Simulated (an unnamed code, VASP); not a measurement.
# Cross-check of BeS between VASP and the unnamed code

Aim: how closely do two programs agree when they are given the same cell, functional and k mesh? The structure shown is the end of the unnamed-code relaxation below.

Calculated with the unnamed code; plane waves, with VASP 6.6.1 beside it; HSE06.

### 1. Starting point

It takes space group F-43m (No. 216, cubic). The conventional cell has a = 4.853 Å, b = 4.853 Å, c = 4.853 Å, α = 90.00°, β = 90.00°, γ = 90.00°. Nearest to Be lie 4 S at 2.10 Å. S has 4 Be at 2.10 Å nearest. Farther neighbours and most contacts between anions are not listed.

Coordinates:

```cif
data_structure
_symmetry_space_group_name_H-M 'F-43m'
_symmetry_Int_Tables_number 216
_cell_length_a 4.8533
_cell_length_b 4.8533
_cell_length_c 4.8533
_cell_angle_alpha 90.000
_cell_angle_beta 90.000
_cell_angle_gamma 90.000
_cell_volume 114.31
loop_
_atom_site_label
_atom_site_type_symbol
_atom_site_symmetry_multiplicity
_atom_site_Wyckoff_symbol
_atom_site_fract_x
_atom_site_fract_y
_atom_site_fract_z
_atom_site_occupancy
Be1 Be 4 a 0.00000 0.00000 0.00000 1
S1 S 4 c 0.25000 0.25000 0.25000 1
```

### 2. The unnamed code: relaxation, HSE06

The unnamed code runs on its default PAW (the set named soft_2) files.

This run makes the geometry at which the two programs are then compared.

The input, input.yaml:

```yaml
crystal:
  lattice:
    - [0.0, 2.4351516489, 2.4351516489]
    - [2.4351516489, 0.0, 2.4351516489]
    - [2.4351516489, 2.4351516489, 0.0]
  atoms:
    - { symbol: Be, position: [0.0, 0.0, 0.0] }
    - { symbol: S, position: [0.75, 0.75, 0.75] }
kpoints:
  mp_grid: { grid: [6, 6, 6] }
hamiltonian:
  xc: hse06
scf:
  occupations: { method: gaussian, width: 0.02 }
output:
  forces: true
  stress: true
  eigenvalues: true
relax:
  adjacent_minimum: "off"
  f_tol: 0.005
  max_steps: 15
  cell: { stress_tol: 0.03 }
```

On the command line:

```console
$ dft run input.yaml --threads 4 --pin off --max-ram 8192MiB --backend cpu --events-out ev --progress --plain --runs-dir out
```

Numbers of over 12 decimals in the logs are rounded to 6 here.

Log:

```text
Engine: dft, x86_64-unknown-linux-gnu
Pseudopotentials: kind: paw
Pseudopotential: Be, paw, valence charge 2, recommended cutoff 420 eV (normal), Be.paw
Pseudopotential: S, paw, valence charge 6, recommended cutoff 420 eV (normal), S.paw
Functional definition: HSE06
  parameter a = 0.25
  parameter omega = 0.11/bohr
  exchange = pbe_x - a*pbe_x_sr(omega) + a*exact_x_sr(omega)
  correlation = pbe_c
Crystal: 2 atoms, lattice volume = 28.881 Å³
Basis set: ecut = 420 eV, 537 PW (Γ), exchange–correlation on 48×48×48 points (8 copies of the dense FFT grid, shifted against one another)
Bands: 8, of which v1, the nominal top of the filled ones, is band 4 counted from 1 (3 counted from 0)
Symmetry: 24 space group operations
Space group: F-43m (ITA 216), of the structure as read, at distance tolerance 3.1e-5 Å
k-points: 16 of 216 (time reversal used)
Non-local potential: Be, projectors of the file, l = 0: 2, l = 1: 2, l = 2: 1
Non-local potential: S, projectors of the file, l = 0: 2, l = 1: 2, l = 2: 2
PAW form: soft (Blöchl's): semilocal exchange-correlation on the pseudo side does not see the compensation charge
PAW frozen core: Be, regenerated for the run's functional, and the local potential with it (the file was generated under x = pbe(κ = 0.804, μ = 0.219515), c = pbe(β = 0.066725))
PAW frozen core: S, regenerated for the run's functional, and the local potential with it (the file was generated under x = pbe(κ = 0.804, μ = 0.219515), c = pbe(β = 0.066725))
PAW one-centre angular grid: Be, 110 points (default); XC on 64 Gauss nodes
PAW one-centre angular grid: S, 110 points (default); XC on 64 Gauss nodes
Initial density: superposition of atomic densities (neutral atoms: chi_scale 0, normalization atom), corrected by the library's trained network
Initial wavefunctions: pseudopotential atomic-orbital guess
Functional: x = pbe(κ = 0.804, μ = 0.219515), c = pbe(β = 0.066725), warm-up for x = pbe(κ = 0.804, μ = 0.219515) + 0.25 (exact − pbe) at short range (hse, ω = 0.207870 Å⁻¹), c = pbe(β = 0.066725); HSE06 as pw.x's `hse` composes it (authors' and Libxc's form: `xc: wpbeh`)
SCF iter   1: F=—  HF=-996.959129 eV  |F-HF|=—  |Δ(HF+E_count)|=         —  Δρ=9.16e-4  dr2=2.39e-4  ethr=1.77e-3  ⟨swp⟩=2.0  Hψ=964  notcnv=0
preconditioner: auto → none  [insulator: Δε(μ)=3.126 eV  Ē_g=12.714 eV  σ=0.020 eV  W_gap=1.00  n_scr=0 (ndim 8)  ℏωp=19.5 eV  f_vac=0.000  D(μ)=0.00/eV (n_scr^D=0)]
iter 2 solved again at ethr=2.59e-7 eV; its pass at ethr=2.98e-6 eV (dr2=2.07e-5 eV) is discarded
SCF iter   2: F=-996.958758 eV  HF=-996.958700 eV  |F-HF|=5.79e-5  |Δ(HF+E_count)|=   4.29e-4  Δρ=3.23e-4  dr2=2.13e-5  ethr=2.59e-7  ⟨swp⟩=2.2  Hψ=494  notcnv=0  defer=1
SCF 1 stopped early in 2 iterations: F = -996.958758 eV  dr2 = 2.13e-5
  greatest PAW one-centre occupation: 0.849 electrons in one spin orbital (limit 2), on the S atom at site 1 (counted from 0), in its partial waves of l = 0
Initial density: handed on by an earlier stage of this run
Initial wavefunctions: those handed on with the density
Functional: x = pbe(κ = 0.804, μ = 0.219515) + 0.25 (exact − pbe) at short range (hse, ω = 0.207870 Å⁻¹), c = pbe(β = 0.066725); HSE06 as pw.x's `hse` composes it (authors' and Libxc's form: `xc: wpbeh`)
Exchange kernel: α = 0.2500, screened, ω = 0.2079 Å⁻¹, Wigner–Seitz truncation, v(0) = 1044.9007 eV·Å³, q-mesh 6×6×6, nearest image of the exchange supercell L = 20.66 Å, pair-density grid 15×15×15, without the augmentation charges, whose exchange is taken in its separable form by FFT convolution over the k-point mesh (sized by the pseudopotential files, 20×20×20 at the most), smooth part of the exact exchange by density-matrix convolution
Frozen-core exchange: fock
SCF iter   1: F=—  HF=-997.770013 eV  |F-HF|=—  |Δ(HF+E_count)|=         —  Δρ=3.44e-3  dr2=2.67e-3  ethr=2.66e-6  ⟨swp⟩=6.6  Hψ=635  notcnv=0
preconditioner: auto → none  [insulator: Δε(μ)=4.056 eV  Ē_g=14.499 eV  σ=0.020 eV  W_gap=1.00  n_scr=0 (ndim 8)  ℏωp=19.5 eV  f_vac=0.000  D(μ)=0.00/eV (n_scr^D=0)]
SCF iter   2: F=—  HF=-997.769092 eV  |F-HF|=—  |Δ(HF+E_count)|=   9.21e-4  Δρ=1.57e-3  dr2=5.32e-4  ethr=2.66e-6  ⟨swp⟩=3.0  Hψ=319  notcnv=0
SCF iter   3: F=—  HF=-997.770410 eV  |F-HF|=—  |Δ(HF+E_count)|=   1.32e-3  Δρ=4.84e-4  dr2=6.36e-5  ethr=2.66e-6  ⟨swp⟩=3.1  Hψ=273  notcnv=0
SCF iter   4: F=—  HF=-997.770391 eV  |F-HF|=—  |Δ(HF+E_count)|=   1.87e-5  Δρ=6.73e-5  dr2=2.70e-6  ethr=7.40e-7  ⟨swp⟩=2.3  Hψ=206  notcnv=0
SCF iter   5: F=-997.770406 eV  HF=-997.770405 eV  |F-HF|=3.48e-7  |Δ(HF+E_count)|=   1.38e-5  Δρ=5.87e-5  dr2=8.14e-7  ethr=1.32e-8  ⟨swp⟩=3.9  Hψ=281  notcnv=0
SCF 2 stopped early in 5 iterations: F = -997.770406 eV  dr2 = 8.14e-7
[...]
SCF iter   1: F=—  HF=-997.771364 eV  |F-HF|=—  |Δ(HF+E_count)|=         —  Δρ=3.61e-4  dr2=5.64e-5  ethr=2.52e-6  ⟨swp⟩=4.1  Hψ=546  notcnv=0
preconditioner: auto → none  [insulator: Δε(μ)=4.067 eV  Ē_g=14.570 eV  σ=0.020 eV  W_gap=1.00  n_scr=0 (ndim 8)  ℏωp=19.6 eV  f_vac=0.000  D(μ)=0.00/eV (n_scr^D=0)]
SCF iter   2: F=—  HF=-997.771345 eV  |F-HF|=—  |Δ(HF+E_count)|=   1.88e-5  Δρ=1.28e-4  dr2=1.23e-5  ethr=6.41e-7  ⟨swp⟩=2.0  Hψ=192  notcnv=0
[...]
SCF 8 stopped early in 6 iterations: F = -997.771387 eV  dr2 = 1.41e-8
[...]
Exchange kernel: α = 0.2500, screened, ω = 0.2079 Å⁻¹, Wigner–Seitz truncation, v(0) = 1044.8200 eV·Å³, q-mesh 6×6×6, nearest image of the exchange supercell L = 20.59 Å, pair-density grid 15×15×15, without the augmentation charges, whose exchange is taken in its separable form by FFT convolution over the k-point mesh (sized by the pseudopotential files, 20×20×20 at the most), smooth part of the exact exchange by density-matrix convolution
Frozen-core exchange: fock
iter 1 solved again at ethr=2.37e-11 eV; its pass at ethr=1.00e-1 eV (dr2=1.90e-9 eV) is discarded
SCF iter   1: F=—  HF=-997.771358 eV  |F-HF|=—  |Δ(HF+E_count)|=         —  Δρ=8.66e-6  dr2=2.34e-9  ethr=2.37e-11  ⟨swp⟩=13.8  Hψ=1132  notcnv=0
preconditioner: auto → none  [insulator: Δε(μ)=4.328 eV  Ē_g=14.905 eV  σ=0.020 eV  W_gap=1.00  n_scr=0 (ndim 8)  ℏωp=19.6 eV  f_vac=0.000  D(μ)=0.00/eV (n_scr^D=0)]
SCF iter   2: F=—  HF=-997.771358 eV  |F-HF|=—  |Δ(HF+E_count)|=   9.31e-9  Δρ=4.37e-6  dr2=7.51e-10  ethr=2.37e-11  ⟨swp⟩=2.0  Hψ=192  notcnv=0
iter 3 solved again at ethr=1.00e-12 eV; its pass at ethr=6.73e-12 eV (dr2=5.27e-13 eV) is discarded
SCF iter   3: F=-997.771358 eV  HF=-997.771358 eV  |F-HF|=7.96e-13  |Δ(HF+E_count)|=   3.31e-9  Δρ=7.03e-8  dr2=1.31e-12  ethr=1.00e-12  ⟨swp⟩=2.0  Hψ=448  notcnv=0
eigensolver tolerance schedule: the retry pair's looser diagonalisation over-reported the residual by 0.09 of it (diagonalisation noise at 0.10 of the residual, at the tolerance the schedule requests for it); recorded, not acted on — ethr = c·dr2/N_el stays at c = 1.0e-1
SCF 10 converged in 3 iterations: F = -997.771358 eV  dr2 = 1.31e-12
hybrid outer 1: dexx = +4.980e-11 eV, tail = 4.48e-11 eV
Exchange kernel: α = 0.2500, screened, ω = 0.2079 Å⁻¹, Wigner–Seitz truncation, v(0) = 1044.8200 eV·Å³, q-mesh 6×6×6, nearest image of the exchange supercell L = 20.59 Å, pair-density grid 15×15×15, without the augmentation charges, whose exchange is taken in its separable form by FFT convolution over the k-point mesh (sized by the pseudopotential files, 20×20×20 at the most), smooth part of the exact exchange by density-matrix convolution
Frozen-core exchange: fock
SCF iter   1: F=—  HF=-997.771358 eV  |F-HF|=—  |Δ(HF+E_count)|=         —  Δρ=6.70e-8  dr2=3.92e-13  ethr=1.00e-12  ⟨swp⟩=13.2  Hψ=738  notcnv=0
preconditioner: auto → none  [insulator: Δε(μ)=4.064 eV  Ē_g=14.571 eV  σ=0.020 eV  W_gap=1.00  n_scr=0 (ndim 8)  ℏωp=19.6 eV  f_vac=0.000  D(μ)=0.00/eV (n_scr^D=0)]
SCF iter   2: F=-997.771358 eV  HF=-997.771358 eV  |F-HF|=3.41e-13  |Δ(HF+E_count)|=  4.55e-13  Δρ=3.06e-8  dr2=7.70e-14  ethr=1.00e-12  ⟨swp⟩=2.0  Hψ=192  notcnv=0
SCF 11 converged in 2 iterations: F = -997.771358 eV  dr2 = 7.70e-14
  Residual-converged pass: ⟨swp⟩=3.0  Hψ=250  notcnv=0  max |occ|·‖R‖ = 9.6e-9 eV (tolerance 1.0e-8 eV)  dr2=7.61e-14  dr2_onsite=5.95e-15  max |Δocc| = 0.0e0
hybrid outer 2: dexx = +1.066e-13 eV, tail = 1.66e-13 eV, Δε = 1.05e-6 eV (about 1.05e-6 eV left of the loop's levels)
relax step   4: F+E_penalty+E_count = -997.77135786 eV  Δ(F+E_penalty+E_count) = +3.053e-5 eV  max|allowed force component| = 3.123e-17 eV/Å  Δτ_max = 0.0000 Å  P = +0.006 GPa  Ω = 28.579 Å³  stress off target by 5.93e-3 GPa  SCF on the basis re-selected at this cell (its energy is not comparable with the rows above)  (5 SCF iters)
basis re-selected at this cell: Δ(F+E_penalty+E_count) = +3.053e-5 eV, ΔP = -0.000 GPa vs the last step (what re-selecting the basis moved, of the pressure what is left beyond the Pulay correction that the steps carried, after the strain that the cell walked since its last selection, with what the two solves' SCF thresholds leave and, on support functions, any second-order correction that the steps lacked; it is no m [...]
hybrid SCF converged: 2 outer / 5 inner (+0 warm-up), last move |dexx| = 1.07e-13 eV, tail = 1.66e-13 eV
Stability not checked: this state was not tested for a lower state beside it, because the functional holds exact exchange (a hybrid, or Hartree-Fock), whose exchange loop this test does not read (fock_operator; see scf.lower_state_search)
Free energy (F): -997.771358 eV
Frozen-core exchange: fock
Harris-Foulkes:  -997.771358 eV  (|F-HF|=3.41e-13)
Internal energy: -997.771358 eV  (E = F + TS)
E sigma→0 (E₀):  -997.771358 eV
Fermi energy:    6.701299 eV
--- Per-component energies (eV) ---
  E_band       = -7.795377
  E_kinetic    = 128.046672
  E_local      = -115.443568  (includes V_loc(G=0)·N_el)
  E_nonlocal   = 32.519260
  E_hartree    = 35.750238
  E_xc         = -94.672331
  E_vxc        = -87.862413  (∫ρ·V_xc dr)
  E_exx        = -14.269890  (= α·E_x^exact, valence–valence)
  E_paw        = -668.981859  (= ΣΔE_a)
  E_vpaw       = -8.016024  (= ΣTr[D̂ρ^β])
  E_aug_tail   = 0.000001  (compensation charges beyond the density's cutoff)
  E_ewald      = -300.617964
  E_core_change = -0.101916  (= ΣΔE_core)
  E_smearing   = -0.000000  (= −TS)
  E_closure    = 0.000000  (closes the sum)
  Σ components = -997.771358   (vs F -997.771358, Δ=0.00e0)
--- Forces (eV/Å), atoms counted from 1 ---
  atom   1  Be     0.00000000     0.00000000     0.00000000
  atom   2  S      0.00000000     0.00000000     0.00000000
  max |Σ_I F_I| component: 1.23e-16 eV/Å
--- Stress (GPa, compression-positive) ---
        0.005931      -0.000000      -0.000000
       -0.000000       0.005931       0.000000
       -0.000000       0.000000       0.005931
  P = ⅓ Tr σ = 0.0059 GPa (0.059 kbar)
--- Band table (eV; the first three rows and the last of 16) ---
  k-point 0: bands = ["-10.3975", "4.6693", "4.6693", "4.6693", "11.5403", "11.5403", "11.5403", "11.7192"]
  k-point 1: bands = ["-10.0561", "2.6406", "4.3233", "4.3233", "11.4155", "12.1390", "12.1390", "13.8269"]
  k-point 2: bands = ["-9.2031", "-0.3083", "3.7757", "3.7757", "11.3223", "12.5636", "12.5636", "16.4622"]
  k-point 15: bands = ["-7.9792", "-0.3920", "0.9534", "1.2390", "10.8661", "12.4978", "16.1317", "16.6125"]
--- Relaxed structure (3 steps of the walk, 3 accepted, 1 SCFs on fresh bases) ---
  F+E_penalty+E_count = -997.77135786 eV   max|allowed force component| = 3.123e-17 eV/Å   (the final SCF, on the basis selected at the relaxed cell)
  cell:  # Å, volume = 28.5787 Å³
    - [0, 2.426633, 2.426633]
    - [2.426633, 0, 2.426633]
    - [2.426633, 2.426633, 0]
  atoms:
    - { symbol: Be, position: [0, 0, 0] }
    - { symbol: S, position: [0.75, 0.75, 0.75] }
```

Run time: 12 s. Hardware: 4 threads of AMD EPYC 7R13 (Zen 3), shared host; peak memory 0.77 GiB.

In the SCF lines HF is the Harris–Foulkes energy and dr2 the Hartree energy of the density residual, in eV; the loop may stop once dr2 is under the threshold and the program's other checks hold. Hψ counts applications of the Hamiltonian.

(Part 1 of 2 ends here.)

[Lines on the potential files, build, host, timing and source positions are cut from VASP's logs without a mark.]

[Logs are printed without paths, hosts, clocks, repeated set-up lines and the standing remarks that a program may print on its own settings, such as how far it seeks lower states.]

[Hosts, paths, dates, database ids (printed as entryN), source tags and the programs' standing remarks are cut or masked in the printed files.]

[VASP runs that did not converge can be left out without a line of their own.]
